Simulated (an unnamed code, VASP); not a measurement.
# Cross-check of HgSe (Tiemannite) between VASP and the unnamed code, part 2 of 2

Wanted: the spread between two codes on one cell, functional and k mesh. The cell is taken from a series of VASP runs on this material, whose earlier steps may have relaxed, scaled or displaced it; both programs get it as it stands.

VASP 6.6.1 and the unnamed code.

So far: Set-up; VASP: relaxation of cell and atoms, PBEsol, spin-orbit coupling.

### Step 3. The unnamed code: relaxation of cell and atoms, PBEsol, spin-orbit coupling

Level of this step: the unnamed code beside VASP: Kohn-Sham DFT, plane waves, PBEsol, spin-orbit coupling (unnamed code).

The unnamed code runs on its fully relativistic PAW (standard-fr) files.

The same cell, functional, mesh and smearing now go to the unnamed code, which takes its cutoff from its data sets.

input.yaml

```yaml
crystal:
  lattice:
    - [0.0, 3.0721207708, 3.0721207708]
    - [3.0721207708, 0.0, 3.0721207708]
    - [3.0721207708, 3.0721207708, 0.0]
  atoms:
    - { symbol: Hg, position: [0.0, 0.0, 0.0] }
    - { symbol: Se, position: [0.75, 0.75, 0.75] }
hamiltonian:
  xc: pbesol
  pseudopotentials: { kind: paw_fr }
magnetization:
  noncollinear: true
  spin_orbit: true
kpoints:
  mp_grid: { grid: [10, 10, 10] }
scf:
  occupations: { method: methfessel_paxton, width: 0.15 }
relax:
  f_tol: 0.01
  max_steps: 60
  cell: { stress_tol: 0.05 }
output:
  forces: true
  stress: true
```

Launch:

```sh
$ dft run input.yaml --threads 4 --pin off --max-ram 9216MiB --backend cpu --events-out ev --progress --plain --runs-dir out
```

Numbers of over 12 decimals in the logs are rounded to 6 here.

Output:

```text
Engine: dft, x86_64-unknown-linux-gnu
Pseudopotentials: kind: paw_fr
Pseudopotential: Hg, paw_fr, valence charge 20, recommended cutoff 420 eV (normal), Hg.paw#standard-fr
Pseudopotential: Se, paw_fr, valence charge 16, recommended cutoff 420 eV (normal), Se.paw#standard-fr
Functional definition: PBEsol
  exchange = pbesol_x
  correlation = pbesol_c
non-collinear run that drives no moment, with spin-orbit: no starting moment large enough to seed its density (crystal.atoms[].spin), no starting occupations that ask for one, no magnetisation constraint and no magnetic field, so the semilocal B_xc is pinned to zero
Crystal: 2 atoms, lattice volume = 57.989 Å³
Basis set: ecut = 420 eV, 1139 PW (Γ), exchange–correlation on 60×60×60 points (8 copies of the dense FFT grid, shifted against one another)
Bands: 44, of which v1, the nominal top of the filled ones, is band 36 counted from 1 (35 counted from 0)
Symmetry: 24 space group operations + 24 with time reversal
Magnetic group: BNS 216.75 (UNI 1577), of the structure as read, at distance tolerance 3.9e-5 Å
k-points: 47 of 1000 (time reversal used)
Projection manifold: j_resolved (fully-relativistic pseudo-atomic orbitals)
Non-local potential: Hg, projectors of the file, l = 0: 3, l = 1: 4, l = 2: 4, l = 3: 2
Non-local potential: Se, projectors of the file, l = 0: 2, l = 1: 4, l = 2: 6, l = 3: 2
PAW form: soft (Blöchl's): semilocal exchange-correlation on the pseudo side does not see the compensation charge
PAW frozen core: Hg, regenerated for the run's functional, and the local potential with it (the file was generated under x = pbe(κ = 0.804, μ = 0.219515), c = pbe(β = 0.066725))
PAW frozen core: Se, regenerated for the run's functional, and the local potential with it (the file was generated under x = pbe(κ = 0.804, μ = 0.219515), c = pbe(β = 0.066725))
PAW one-centre angular grid: Hg, 590 points (default); XC on 64 Gauss nodes
PAW one-centre angular grid: Se, 590 points (default); XC on 96 Gauss nodes
Initial density: superposition of atomic densities (chi_scale 0.1, normalization cell, long waves kept (reshape's long-wave potential 0.00 eV rms))
Initial wavefunctions: pseudopotential atomic-orbital guess
Functional: x = pbesol(κ = 0.804, μ = 0.123457), c = pbesol(β = 0.046)
SCF iter   1: F=—  HF=-19132.827276 eV  |F-HF|=—  |Δ(HF+E_count)|=         —  Δρ=2.91e-2  dr2=4.60e-1  dr2_m=0.00e0 (ungated)  ethr=3.10e-3  |M|=0.00e0 ∫|m|=0.00e0 μB  |m|>n=0.0e0 m-floor=0.0e0 τ_xc=0.0e0  β_m=0.30  ⟨swp⟩=8.4  Hψ=9958  notcnv=0  defer=4
preconditioner: auto → none  [insulator: Δε(μ)=0.301 eV  Ē_g=11.262 eV  σ=0.150 eV  W_gap=0.57  n_scr=14 (ndim 8)  ℏωp=20.7 eV  f_vac=0.185  D(μ)=0.05/eV (n_scr^D=0)  ε∞_Penn≈4.4]
SCF iter   2: F=—  HF=-19132.682668 eV  |F-HF|=—  |Δ(HF+E_count)|=   1.45e-1  S|Δr|=    0.00e0  Δρ=1.65e-2  dr2=8.48e-2  dr2_m=0.00e0 (ungated)  ethr=1.28e-3  |M|=0.00e0 ∫|m|=0.00e0 μB  |m|>n=0.0e0 m-floor=0.0e0 τ_xc=0.0e0  β_m=0.39  ⟨swp⟩=2.6  Hψ=3287  notcnv=0  defer=155
SCF iter   3: F=—  HF=-19132.659488 eV  |F-HF|=—  |Δ(HF+E_count)|=   2.32e-2  S|Δr|=    0.00e0  Δρ=7.99e-3  dr2=1.78e-2  dr2_m=0.00e0 (ungated)  ethr=2.36e-4  |M|=0.00e0 ∫|m|=0.00e0 μB  |m|>n=0.0e0 m-floor=0.0e0 τ_xc=0.0e0  β_m=0.55  ⟨swp⟩=2.0  Hψ=2117  notcnv=0  defer=155
SCF iter   4: F=—  HF=-19132.655047 eV  |F-HF|=—  |Δ(HF+E_count)|=   4.44e-3  S|Δr|=    0.00e0  Δρ=5.23e-4  dr2=6.54e-5  dr2_m=0.00e0 (ungated)  ethr=4.93e-5  |M|=0.00e0 ∫|m|=0.00e0 μB  |m|>n=0.0e0 m-floor=0.0e0 τ_xc=0.0e0  β_m=0.60  ⟨swp⟩=2.0  Hψ=2980  notcnv=0  defer=155
SCF iter   5: F=—  HF=-19132.655023 eV  |F-HF|=—  |Δ(HF+E_count)|=   2.33e-5  S|Δr|=    0.00e0  Δρ=1.27e-4  dr2=3.47e-6  dr2_m=0.00e0 (ungated)  ethr=1.82e-7  |M|=0.00e0 ∫|m|=0.00e0 μB  |m|>n=0.0e0 m-floor=0.0e0 τ_xc=0.0e0  β_m=0.67  ⟨swp⟩=2.0  Hψ=3513  notcnv=0  defer=155
SCF iter   6: F=—  HF=-19132.655026 eV  |F-HF|=—  |Δ(HF+E_count)|=   2.64e-6  S|Δr|=    0.00e0  Δρ=1.63e-5  dr2=1.16e-7  dr2_m=0.00e0 (ungated)  ethr=9.63e-9  |M|=0.00e0 ∫|m|=0.00e0 μB  |m|>n=0.0e0 m-floor=0.0e0 τ_xc=0.0e0  β_m=0.57  ⟨swp⟩=2.0  Hψ=3243  notcnv=0  defer=155
SCF iter   7: F=-19132.655026 eV  HF=-19132.655026 eV  |F-HF|=2.19e-9  |Δ(HF+E_count)|=   8.01e-8  S|Δr|=    0.00e0  Δρ=6.97e-6  dr2=1.24e-8  dr2_m=0.00e0 (ungated)  ethr=2.78e-10  |M|=0.00e0 ∫|m|=0.00e0 μB  |m|>n=0.0e0 m-floor=0.0e0 τ_xc=0.0e0  ⟨swp⟩=4.0  Hψ=6148  notcnv=0
SCF 1 converged in 7 iterations: F = -19132.655026 eV  dr2 = 1.24e-8
  greatest PAW one-centre occupation: 1.000 electrons in one spin orbital (limit 2), on the Hg atom at site 0 (counted from 0), in its partial waves of l = 0
relax step   1: F+E_penalty+E_count = -19132.65502577 eV  Δ(F+E_penalty+E_count) = +0.000e0 eV  max|allowed force component| = 9.483e-17 eV/Å  Δτ_max = 0.0000 Å  P = -0.838 GPa  Ω = 57.989 Å³  (7 SCF iters, dr2 threshold 1.00e-7 eV, accepted)
[...]
relax step   2: F+E_penalty+E_count = -19132.65740111 eV  Δ(F+E_penalty+E_count) = -2.375e-3 eV  max|allowed force component| = 2.573e-17 eV/Å  Δτ_max = 0.0000 Å  P = +0.332 GPa  Ω = 56.692 Å³  energy of the carried Pulay correction = +2.157e-4 eV  (4 SCF iters, dr2 threshold 2.00e-7 eV, accepted)
[...]
relax step   3: F+E_penalty+E_count = -19132.65769884 eV  Δ(F+E_penalty+E_count) = -2.977e-4 eV  max|allowed force component| = 1.995e-17 eV/Å  Δτ_max = 0.0000 Å  P = -0.012 GPa  Ω = 57.054 Å³  energy of the carried Pulay correction = +1.550e-4 eV  (4 SCF iters, dr2 threshold 2.00e-7 eV, accepted)
[...]
relax step   4: F+E_penalty+E_count = -19132.65754064 eV  Δ(F+E_penalty+E_count) = +1.582e-4 eV  max|allowed force component| = 3.123e-17 eV/Å  Δτ_max = 0.0000 Å  P = -0.010 GPa  Ω = 57.054 Å³  stress off target by 1.02e-2 GPa  SCF on the basis re-selected at this cell (its energy is not comparable with the rows above)  (5 SCF iters)
basis re-selected at this cell: Δ(F+E_penalty+E_count) = +1.582e-4 eV, ΔP = +0.001 GPa vs the last step (what re-selecting the basis moved, of the pressure what is left beyond the Pulay correction that the steps carried, after the strain that the cell walked since its last selection, with what the two solves' SCF thresholds leave and, on support functions, any second-order correction that the steps lacked; it is no m [...]
SCF converged after 5 iterations
Stability not checked: this state was not tested for a lower state beside it, because cold or Methfessel-Paxton smearing, or corrected tetrahedra, fill the levels in a way that the test cannot read (fill_not_monotonic; see scf.lower_state_search)
Magnetization: |M| = 0.0000 μB,  M = (+0.0000, +0.0000, +0.0000) μB
Absolute magnetization: 0.0000 μB (∫|m|)
  site 0: m = (+0.0000, +0.0000, +0.0000) μB, |m| = 0.0000 μB  (R = 1.09 Å)
  site 1: m = (+0.0000, +0.0000, +0.0000) μB, |m| = 0.0000 μB  (R = 1.09 Å)
Free energy (F): -19132.657541 eV
Harris-Foulkes:  -19132.657541 eV  (|F-HF|=2.18e-11)
Internal energy: -19132.657730 eV  (E = F + TS)
E sigma→0 (E₀):  -19132.657588 eV
Entropy (-TS):   0.000189 eV (0.095 meV/atom)
Fermi energy:    8.580311 eV
Step filling:    the computed levels leave a gap of 0.0000 eV = 0.0 smearing widths at the electron count; against every level under it full and every level over it empty, smearing changes F+E_penalty+E_count by +0.015 meV and its σ→0 estimate by -0.032 meV
--- Per-component energies (eV) ---
  E_band       = -890.302178
  E_kinetic    = 721.799539
  E_local      = -5810.445682  (includes V_loc(G=0)·N_el)
  E_nonlocal   = -530.676619
  E_hartree    = 2653.418612
  E_xc         = -321.914284
  E_vxc        = -359.350367  (∫ρ·V_xc dr)
  E_paw        = -11697.972518  (= ΣΔE_a)
  E_vpaw       = -218.466439  (= ΣTr[D̂ρ^β])
  E_aug_tail   = 0.000259  (compensation charges beyond the density's cutoff)
  E_ewald      = -4148.213669
  E_core_change = 1.346630  (= ΣΔE_core)
  E_smearing   = 0.000189  (= −TS)
  E_closure    = 0.000000  (closes the sum)
  Σ components = -19132.657541   (vs F -19132.657541, Δ=0.00e0)
--- Forces (eV/Å), atoms counted from 1 ---
  atom   1  Hg    -0.00000000    -0.00000000     0.00000000
  atom   2  Se     0.00000000     0.00000000    -0.00000000
  max |Σ_I F_I| component: 2.54e-17 eV/Å
--- Stress (GPa, compression-positive) ---
       -0.010175      -0.000000       0.000000
       -0.000000      -0.010175       0.000000
       -0.000000       0.000000      -0.010175
  P = ⅓ Tr σ = -0.0102 GPa (-0.102 kbar)
--- Relaxed structure (3 steps of the walk, 3 accepted, 1 SCFs on fresh bases) ---
  F+E_penalty+E_count = -19132.65754064 eV   max|allowed force component| = 3.123e-17 eV/Å   (the final SCF, on the basis selected at the relaxed cell)
  cell:  # Å, volume = 57.0540 Å³
    - [0, 3.055522, 3.055522]
    - [3.055522, 0, 3.055522]
    - [3.055522, 3.055522, 0]
  atoms:
    - { symbol: Hg, position: [0, 0, 0] }
    - { symbol: Se, position: [0.750000, 0.750000, 0.750000] }
```

Run time: 23 s. Hardware: 4 threads of Intel Xeon Platinum 8559C (Emerald Rapids), shared host; peak memory 0.74 GiB; 86 s of CPU time.

### Step 4. Differences

Known differences besides the potentials themselves: spin-orbit coupling enters by fully relativistic files in the unnamed code and inside the spheres in VASP; both relaxations stop at a tolerance, which leaves soft axes loose, and VASP keeps its plane-wave basis; the data sets hold 36 valence electrons in the unnamed code (fully relativistic PAW (standard-fr) files) and 18 in VASP; the cutoff is 420 eV in the unnamed code and 450 eV in VASP; the unnamed code makes its cores anew for this functional, VASP keeps those of its PBE data sets; the unnamed code adds a Pulay correction to the stress that steers its cell, VASP none. Total energies have different zeros and are not compared.

Compared:

| quantity | unnamed code | VASP | difference |
| --- | --- | --- | --- |
| volume (Å³) | 57.05 | 57.61 | -0.97 % |
| edge a after relaxation, in the typed setting (Å) | 4.321 | 4.335 | -0.32 % |

The walks stopped with -0.01 GPa left in the unnamed code and -0.02 GPa in VASP; each walk ends within a tolerance, so the volume difference is uncertain by about these residues over the bulk modulus, most in soft cells.

### Step 5. Outcome

| Property | Result |
| --- | --- |
| difference in volume (relaxation of cell and atoms, PBEsol, spin-orbit coupling) | -0.97 % |

The difference in volume is -0.97 % (relaxation of cell and atoms, PBEsol, spin-orbit coupling), within the 1.2 % picked in this series as the mark of a large difference, as far as the stopping tolerances let one tell. Such differences can come from data sets, numerical settings and the points named under the comparisons, not from the functional's error against experiment.

[Lines on the potential files, build, host, timing and source positions are cut from VASP's logs without a mark.]

[Logs are printed without paths, hosts, clocks, repeated set-up lines and the standing remarks that a program may print on its own settings, such as how far it seeks lower states.]

[Hosts, paths, dates, database ids (printed as entryN), source tags and the programs' standing remarks are cut or masked in the printed files.]
